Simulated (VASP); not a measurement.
## BaZrO3: change of polarisation, branches joined against displacement, fitted and tested on a withheld row

System: BaZrO3, 1 Ba, 1 Zr and 3 O in the cell, space group Pm-3m. Cell as run: a = 4.191, b = 4.191, c = 4.191 Å, angles 90.0, 90.0, 90.0°, 5 atoms. From the study “BaZrO3: polarisation by the Berry phase”.

Method: Born charge from Berry-phase polarisation, r2SCAN; plane waves and PAW (VASP 6.6.1).

The table, with one value held back:

```tsv
displacement (Å)	change of polarisation, branches joined (μC/cm²)
-0.1	?
-0.05	5.09
0	0.00
0.05	-5.09
0.1	-10.15
```

Q: Fit the rows given and predict the change of polarisation, branches joined at displacement = -0.1 Å.

**Law.** For small displacements the polarisation changes in proportion to them, with the effective charge as the constant. In symbols, ΔP = c0 + c1 u, with change of polarisation, branches joined in μC/cm².

**Fit.** Least squares on 4 rows: the means are 0.025 for u and -2.5375 for the value; the sums about the means are Sxx = 0.0125 and Sxy = -1.27025. So c1 = Sxy/Sxx = -101.62 and c0 = -2.5375 − c1 × 0.025 = 0.003.

```tsv
displacement (Å)	computed	fit	computed − fit
-0.05	5.09	5.084	0.006
0	0.00	0.003	-0.003
0.05	-5.09	-5.078	-0.012
0.1	-10.15	-10.159	0.009
```

The slope is -101.6 μC/cm² per Å; times the cell's volume, 73.63 Å³, over 1602 it is a dipole of -4.67 e Å a cell per Å of this displacement.

**Prediction.** At displacement = -0.1 Å the law predicts 10.165 μC/cm². The computed value is 10.15 μC/cm², 0.015 below the prediction (0.1 % of it). The row lies beyond the fitted rows, so this is an extrapolation. The miss is 1.8 times the rms residual of the fit, 0.008.

Measured cost of this study's runs, whether or not they are used above (VASP, SCF, r2SCAN, BaZrO3, 5 atoms, k-mesh 6×6×6, cutoff 520 eV): 6 runs, 2 to 4.8 min each, on 2 MPI ranks of AMD EPYC 7R43 (Zen 3), shared host.

[Lines on the potential files, build, host, timing and source positions are cut from VASP's logs without a mark.]

[Logs are printed without paths, hosts, clocks, repeated set-up lines and the standing remarks that a program may print on its own settings, such as how far it seeks lower states.]

[Hosts, paths, dates, database ids (printed as entryN), source tags and the programs' standing remarks are cut or masked in the printed files.]
